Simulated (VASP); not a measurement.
# Sc2Si2O7 (C2/m) in VASP: electric field gradients with r2SCAN

Aim: the electric field gradients of Sc2Si2O7 with r2SCAN.

Program: VASP 6.6.1. These are calculated values, not measurements. Logs are shortened: lines on timing, memory, paths and dates and some standing lists are left out, and cuts for length are marked.

## 1. The cell of the first run

Symmetry: C2/m, No. 12, monoclinic system. The conventional cell has a = 6.560 Å, b = 8.580 Å, c = 4.740 Å, α = 90.00°, β = 103.13°, γ = 90.00°. Sc (site symmetry 2) has 6 O at 2.10 to 2.21 Å within 2.8 Å. Si (site symmetry m) has 4 O at 1.62 to 1.65 Å within 2.2 Å. O (site symmetry 2/m) has 2 Si at 1.62 Å within 2.2 Å. Within 2.2 Å of O (site symmetry m) lie 1 Si at 1.65 Å and 2 Sc at 2.11 Å. O (site symmetry 1) has 1 Si at 1.65 Å and 2 Sc at 2.10 to 2.21 Å within 2.3 Å.

## 2. Electric field gradients, r2SCAN

Input file POSCAR:

```
Sc2Si2O7
1.0
    3.2800000000     -4.2900000000      0.0000000000
    3.2800000000      4.2900000000      0.0000000000
   -1.0767400000      0.0000000000      4.6160800000
Sc Si O
2 2 7
Direct
    0.6895018050      0.3104981950      0.5000000000
    0.3104981950      0.6895018050      0.5000000000
    0.2232959978      0.2232959978      0.9062026223
    0.7767040022      0.7767040022      0.0937973777
    0.0000000000      0.0000000000      0.0000000000
    0.3947398872      0.3947398872      0.2196408708
    0.6052601128      0.6052601128      0.7803591292
    0.0770126681      0.3919563185      0.7110930102
    0.6080436815      0.9229873319      0.2889069898
    0.9229873319      0.6080436815      0.2889069898
    0.3919563185      0.0770126681      0.7110930102
```

Input file INCAR.step1:

```
PREC = Accurate ; ENCUT = 520
ISMEAR = -1 ; SIGMA = 0.02
LREAL = F ; LASPH = T
NELM = 100 ; NBANDS = 47
GGA = PE ; ALGO = Normal
EDIFF = 1E-4 ; LWAVE = T
LCHARG = F
```

Input file INCAR.step2:

```
PREC = Accurate ; ENCUT = 520
EDIFF = 1E-8 ; ISMEAR = -1
SIGMA = 0.02 ; LREAL = F
LASPH = T ; NELM = 100
ALGO = Normal ; ISIF = 2
LWAVE = F ; LCHARG = F
METAGGA = R2SCAN ; LMIXTAU = T
LEFG = T ; NBANDS = 47
ISTART = 1
```

Input file KPOINTS:

```
regular mesh
0
Gamma
  5 5 5
```

Potentials or basis: VASP PAW PBE potentials, release 64 (Sc_sv, Si, O).

On the command line:

```sh
cat potpaw_PBE.64/Sc_sv/POTCAR potpaw_PBE.64/Si/POTCAR potpaw_PBE.64/O/POTCAR > POTCAR
cp INCAR.step1 INCAR
mpirun -np 1 vasp_std > vasp.out
cp INCAR.step2 INCAR
mpirun -np 1 vasp_std > vasp.out
```

OUTCAR:

```text
PREC = Accurate
   ENCUT = 520
   EDIFF = 1E-8
   ISMEAR = -1
   LREAL = F
   LASPH = T
   NELM = 100
   ISIF = 2
   METAGGA = R2SCAN
   ISTART = 1

 ion  position               nearest neighbor table
   1  0.690  0.310  0.500-   8 2.10   9 2.10   6 2.11   7 2.11  10 2.21  11 2.21   2 3.25
   2  0.310  0.690  0.500-  10 2.10  11 2.10   6 2.11   7 2.11   8 2.21   9 2.21   1 3.25
   3  0.223  0.223  0.906-   5 1.62   6 1.65   8 1.65  11 1.65
   4  0.777  0.777  0.094-   5 1.62   7 1.65   9 1.65  10 1.65
   5  0.000  0.000  0.000-   3 1.62   4 1.62
   6  0.395  0.395  0.220-   3 1.65   2 2.11   1 2.11
   7  0.605  0.605  0.780-   4 1.65   2 2.11   1 2.11
   8  0.077  0.392  0.711-   3 1.65   1 2.10   2 2.21
   9  0.608  0.923  0.289-   4 1.65   1 2.10   2 2.21
  10  0.923  0.608  0.289-   4 1.65   2 2.10   1 2.21
  11  0.392  0.077  0.711-   3 1.65   2 2.10   1 2.21

  LATTYP: Found a base centered monoclinic cell.
 ALAT       =     6.5600000000
 B/A-ratio  =     1.3079268293
 C/A-ratio  =     0.7225603902
 COS(beta)  =    -0.2271605216

  Lattice vectors:

 A1 = (   3.2800000000,  -4.2900000000,   0.0000000000)
 A2 = (   3.2800000000,   4.2900000000,   0.0000000000)
 A3 = (  -1.0767400000,   0.0000000000,   4.6160800000)

Analysis of symmetry for initial positions (statically):
=====================================================================
 Subroutine PRICEL returns:
 Original cell was already a primitive cell.

 Routine SETGRP: Setting up the symmetry group for a
 base centered monoclinic supercell.

 Subroutine GETGRP returns: Found  4 space group operations
 (whereof  4 operations were pure point group operations)
 out of a pool of  4 trial point group operations.

The static configuration has the point symmetry C_2h.

Analysis of symmetry for dynamics (positions and initial velocities):
=====================================================================
 Subroutine PRICEL returns:
 Original cell was already a primitive cell.

 Routine SETGRP: Setting up the symmetry group for a
 base centered monoclinic supercell.

 Subroutine GETGRP returns: Found  4 space group operations
 (whereof  4 operations were pure point group operations)
 out of a pool of  4 trial point group operations.

The dynamic configuration has the point symmetry C_2h.

 Subroutine INISYM returns: Found  4 space group operations
 (whereof  4 operations are pure point group operations),
 and found     1 'primitive' translations

----------------------------------------------------------------------------------------

                                     Primitive cell

  volume of cell :     129.9076

  direct lattice vectors                    reciprocal lattice vectors
     3.280000000 -4.290000000  0.000000000     0.152439024 -0.116550117  0.035557702
     3.280000000  4.290000000  0.000000000     0.152439024  0.116550117  0.035557702
    -1.076740000  0.000000000  4.616080000     0.000000000  0.000000000  0.216634027

  length of vectors
     5.400231477  5.400231477  4.739996160     0.195156184  0.195156184  0.216634027

  position of ions in fractional coordinates (direct lattice)
     0.689501805  0.310498195  0.500000000
     0.310498195  0.689501805  0.500000000
     0.223295998  0.223295998  0.906202622
     0.776704002  0.776704002  0.093797378
     0.000000000  0.000000000  0.000000000
     0.394739887  0.394739887  0.219640871
     0.605260113  0.605260113  0.780359129
     0.077012668  0.391956319  0.711093010
     0.608043681  0.922987332  0.288906990
     0.922987332  0.608043681  0.288906990
     0.391956319  0.077012668  0.711093010

  ion indices of the primitive-cell ions
   primitive index   ion index
                 1           1
                 2           2
                 3           3
                 4           4
                 5           5
                 6           6
                 7           7
                 8           8
                 9           9
                10          10
                11          11

----------------------------------------------------------------------------------------

 KPOINTS: regular mesh

Automatic generation of k-mesh.
 Grid dimensions read from file:
 generate k-points for:    5    5    5

 Generating k-lattice:
[... 52 lines left out ...]
 SYSTEM =  unknown system
   PREC   = accura    normal or accurate (medium, high low for compatibility)
   ISTART =      1    job   : 0-new  1-cont  2-samecut
   ICHARG =      0    charge: 1-file 2-atom 10-const
   ISPIN  =      1    spin polarized calculation?
   LNONCOLLINEAR =      F non collinear calculations
   LSORBIT =      F    spin-orbit coupling
   LASPH  =      T    aspherical Exc in radial PAW
   ENCUT  =  520.0 eV  38.22 Ry    6.18 a.u.  10.04 10.04  8.81*2*pi/ulx,y,z
   NELM   =    100;   NELMIN=  2; NELMDL=  0     # of ELM steps
   EDIFF  = 0.1E-07   stopping-criterion for ELM
   LREAL  =      F    real-space projection
   EDIFFG = 0.1E-06   stopping-criterion for IOM
   NSW    =      0    number of steps for IOM
   IBRION =     -1    ionic relax: 0-MD 1-quasi-New 2-CG
   NFREE  =      0    steps in history (QN), initial steepest desc. (CG)
   ISIF   =      2    stress and relaxation
   ISYM   =      2    0-nonsym 1-usesym 2-fastsym
   POTIM  = 0.5000    time-step for ionic-motion
   TEBEG  =    0.0;   TEEND  =   0.0 temperature during run
   PSTRESS=    0.0 pullay stress
   NELECT =      72.0000    total number of electrons
   NUPDOWN=      -1.0000    fix difference up-down
   EMIN   =  10.00;   EMAX   =-10.00  energy-range for DOS
   EFERMI =   0.00;   METHOD = LEGACY
   ISMEAR =    -1;   SIGMA  =   0.02  broadening in eV -4-tet -1-fermi 0-gaus
   EFERMI_NEDOS =   21; number of points for ismear=-14 and -15
   IALGO  =     38    algorithm
   IMIX   =      4    mixing-type and parameters
     AMIX     =   0.40;   BMIX     =  1.00
     AMIX_MAG =   1.60;   BMIX_MAG =  1.00
  volume/ion in A,a.u.               =      11.81        79.70
  Fermi-wavevector in a.u.,A,eV,Ry     =   1.344748  2.541205 24.604050  1.808347
  Thomas-Fermi vector in A             =   2.472716
   LORBIT       =      0    0 simple, 1 ext, 2 COOP (PROOUT), +10 PAW based schemes
   METAGGA = R2SCAN    functional components
   LHFCALC =     F    Hartree Fock is set to
   AEXX    =    0.0000 exact exchange contribution
   IVDW    =     0    specifies the selected vdW correction
   LEPSILON=     F    determine dielectric tensor
   LRPA    =     F    only Hartree local field effects (RPA)
 non-spin polarized calculation
  energy-cutoff  :      520.00
  volume of cell :      129.91
 maximum number of plane-waves:      3522
   NGX = 21   NGY = 21   NGZ = 17

 number of electron      72.0000003 magnetization

 Free energy of the ion-electron system (eV)
  ---------------------------------------------------
  ext. energy  EPLUGINS =         0.00000000
  ---------------------------------------------------
  free energy    TOTEN  =      -119.99986618 eV

  energy without entropy =     -119.99986618  energy(sigma->0) =     -119.99986618

 E-fermi :   2.5221     XC(G=0): -10.8821

 val. band max:        2.0095862425   @ k =   0.0000   0.0000   0.0000
 cond. band min:       6.9601972656   @ k =  -0.4000   0.4000   0.0000
 fundamental gap:      4.9506110231
 Fermi energy:         2.5220896211

 k-point     1 :       0.0000    0.0000    0.0000
  band No.  band energies     occupation
      1     -47.3357      2.00000
      2     -47.3082      2.00000
      3     -25.1583      2.00000
      4     -25.1052      2.00000
      5     -25.0966      2.00000
      6     -24.9851      2.00000
[... 1189 lines left out ...]
     46       9.7896      0.00000
     47       9.9197      0.00000

 [... further k-points ...]

------------------------ aborting loop because EDIFF is reached ----------------------------------------

  FORCE on cell =-STRESS in cart. coord.  units (eV):
  Direction    XX          YY          ZZ          XY          YZ          ZX
  --------------------------------------------------------------------------------------
  -------------------------------------------------------------------------------------
  Total       -3.4674971     -3.2270404     -3.6275021      0.0000000      0.0000000      0.3415639
  in kB      -42.7653691    -39.7997667    -44.7387454      0.0000000      0.0000000      4.2125796
  external PRESSURE =     -42.4346271 kB  Pullay stress =       0.0000000 kB

 VOLUME and BASIS-vectors are now :
 -----------------------------------------------------------------------------
  energy-cutoff  :      520.00
  volume of cell :      129.91
      direct lattice vectors                 reciprocal lattice vectors
     3.280000000 -4.290000000  0.000000000     0.152439024 -0.116550117  0.035557702
     3.280000000  4.290000000  0.000000000     0.152439024  0.116550117  0.035557702
    -1.076740000  0.000000000  4.616080000     0.000000000  0.000000000  0.216634027

 POSITION                                       TOTAL-FORCE (eV/Angst)
 -----------------------------------------------------------------------------------
      2.74163     -1.62593      2.30804         0.000000      0.023148     -0.000000
      2.74163      1.62593      2.30804         0.000000     -0.023148     -0.000000
      0.48908      0.00000      4.18310        -0.079806     -0.000000      0.076062
      4.99418      0.00000      0.43298         0.079806     -0.000000     -0.076062
      0.00000      0.00000      0.00000         0.000000     -0.000000     -0.000000
      2.35300      0.00000      1.01388        -0.174418     -0.000000     -0.347912
      3.13026      0.00000      3.60220         0.174418     -0.000000      0.347912
      0.77256      1.35111      3.28246        -0.022764     -0.329303      0.213581
      4.71070      1.35111      1.33362         0.022764     -0.329303     -0.213581
      4.71070     -1.35111      1.33362         0.022764      0.329303     -0.213581
      0.77256     -1.35111      3.28246        -0.022764      0.329303      0.213581
 -----------------------------------------------------------------------------------
    total drift:                               -0.000000     -0.000000      0.000000

  FREE ENERGIE OF THE ION-ELECTRON SYSTEM (eV)
  ---------------------------------------------------
  free  energy   TOTEN  =      -119.9998661752 eV

  energy  without entropy=     -119.9998661752  energy(sigma->0) =     -119.99986618

 Electric field gradients (V/A^2)
---------------------------------------------------------------------
 ion       V_xx      V_yy      V_zz      V_xy      V_xz      V_yz
---------------------------------------------------------------------
   1     -12.708   -13.570    26.278    -0.000   -28.690     0.000
   2     -12.708   -13.570    26.278    -0.000   -28.690     0.000
   3      19.525    -6.428   -13.097    -0.000    -0.298    -0.000
   4      19.525    -6.428   -13.097     0.000    -0.298    -0.000
   5      75.023   -38.369   -36.654    -0.000   -44.462    -0.000
   6     -36.190    -3.451    39.641     0.000    40.023     0.000
   7     -36.190    -3.451    39.641     0.000    40.023     0.000
   8     -12.794    18.961    -6.167     9.084    -5.482   -37.311
   9     -12.794    18.961    -6.167    -9.084    -5.482    37.311
  10     -12.794    18.961    -6.167     9.084    -5.482   -37.311
  11     -12.794    18.961    -6.167    -9.084    -5.482    37.311
---------------------------------------------------------------------

 Electric field gradients after diagonalization (V/A^2)
 (convention: |V_zz| > |V_xx| > |V_yy|)
----------------------------------------------------------------------
 ion       V_xx      V_yy      V_zz     asymmetry (V_yy - V_xx)/ V_zz
----------------------------------------------------------------------
   1     -27.900   -13.570    41.471       0.346
   2     -27.900   -13.570    41.471       0.346
   3     -13.100    -6.428    19.528       0.342
   4     -13.100    -6.428    19.528       0.342
   5     -52.193   -38.369    90.563       0.153
   6     -53.406    -3.451    56.857       0.879
   7     -53.406    -3.451    56.857       0.879
   8     -33.010   -14.608    47.618       0.386
   9     -33.010   -14.608    47.618       0.386
  10     -33.010   -14.608    47.618       0.386
  11     -33.010   -14.608    47.618       0.386
----------------------------------------------------------------------

           NMR quadrupolar parameters

 Cq : quadrupolar parameter    Cq=e*Q*V_zz/h
 eta: asymmetry parameters     (V_yy - V_xx)/ V_zz
 Q  : nuclear electric quadrupole moment in mb (millibarn)
----------------------------------------------------------------------
 ion       Cq(MHz)       eta       Q (mb)
----------------------------------------------------------------------
   1       0.100       0.346       1.000
   2       0.100       0.346       1.000
   3       0.047       0.342       1.000
   4       0.047       0.342       1.000
   5       0.219       0.153       1.000
   6       0.137       0.879       1.000
   7       0.137       0.879       1.000
   8       0.115       0.386       1.000
   9       0.115       0.386       1.000
  10       0.115       0.386       1.000
  11       0.115       0.386       1.000
----------------------------------------------------------------------
```

Wall time 12 min (1 thread of Intel Xeon 6975P-C (Granite Rapids), shared host); peak memory 0.37 GiB.

Results:

| Item | Value |
| --- | --- |
| Free energy | -119.9999 eV |
| Pressure | -4.2 GPa |
| Largest force | 0.393 eV/Å |
| Band gap on the k mesh | 4.95 eV (least direct gap 5.08 eV) |
| Largest electric field gradient by atom | Sc +41.5; Si +19.5; O +90.6, +56.9, +47.6 (each value once) V/Å² |

Forces in eV/Å, atoms in the order of the input:
```
Sc   0.000  0.023  0.000
Sc   0.000 -0.023  0.000
Si  -0.080  0.000  0.076
Si   0.080  0.000 -0.076
O    0.000  0.000  0.000
O   -0.174  0.000 -0.348
O    0.174  0.000  0.348
O   -0.023 -0.329  0.214
O    0.023 -0.329 -0.214
O    0.023  0.329 -0.214
O   -0.023  0.329  0.214
```

Electric field gradients, principal values (V/Å²):
| atom | least | middle | greatest (by size) |
| --- | --- | --- | --- |
| 1 Sc | -13.570 | -27.900 | 41.471 |
| 2 Sc | -13.570 | -27.900 | 41.471 |
| 3 Si | -6.428 | -13.100 | 19.528 |
| 4 Si | -6.428 | -13.100 | 19.528 |
| 5 O | -38.369 | -52.193 | 90.563 |
| 6 O | -3.451 | -53.406 | 56.857 |
| 7 O | -3.451 | -53.406 | 56.857 |
| 8 O | -14.608 | -33.010 | 47.618 |
| 9 O | -14.608 | -33.010 | 47.618 |
| 10 O | -14.608 | -33.010 | 47.618 |
| 11 O | -14.608 | -33.010 | 47.618 |

Caveat: the cell stands under tension; without QUAD_EFG the Cq values of the log hold for a quadrupole moment of 1 mb, not for the nuclei; the PAW data sets were made with another functional, which shifts forces and pressure a little. A k mesh can miss the band edges.
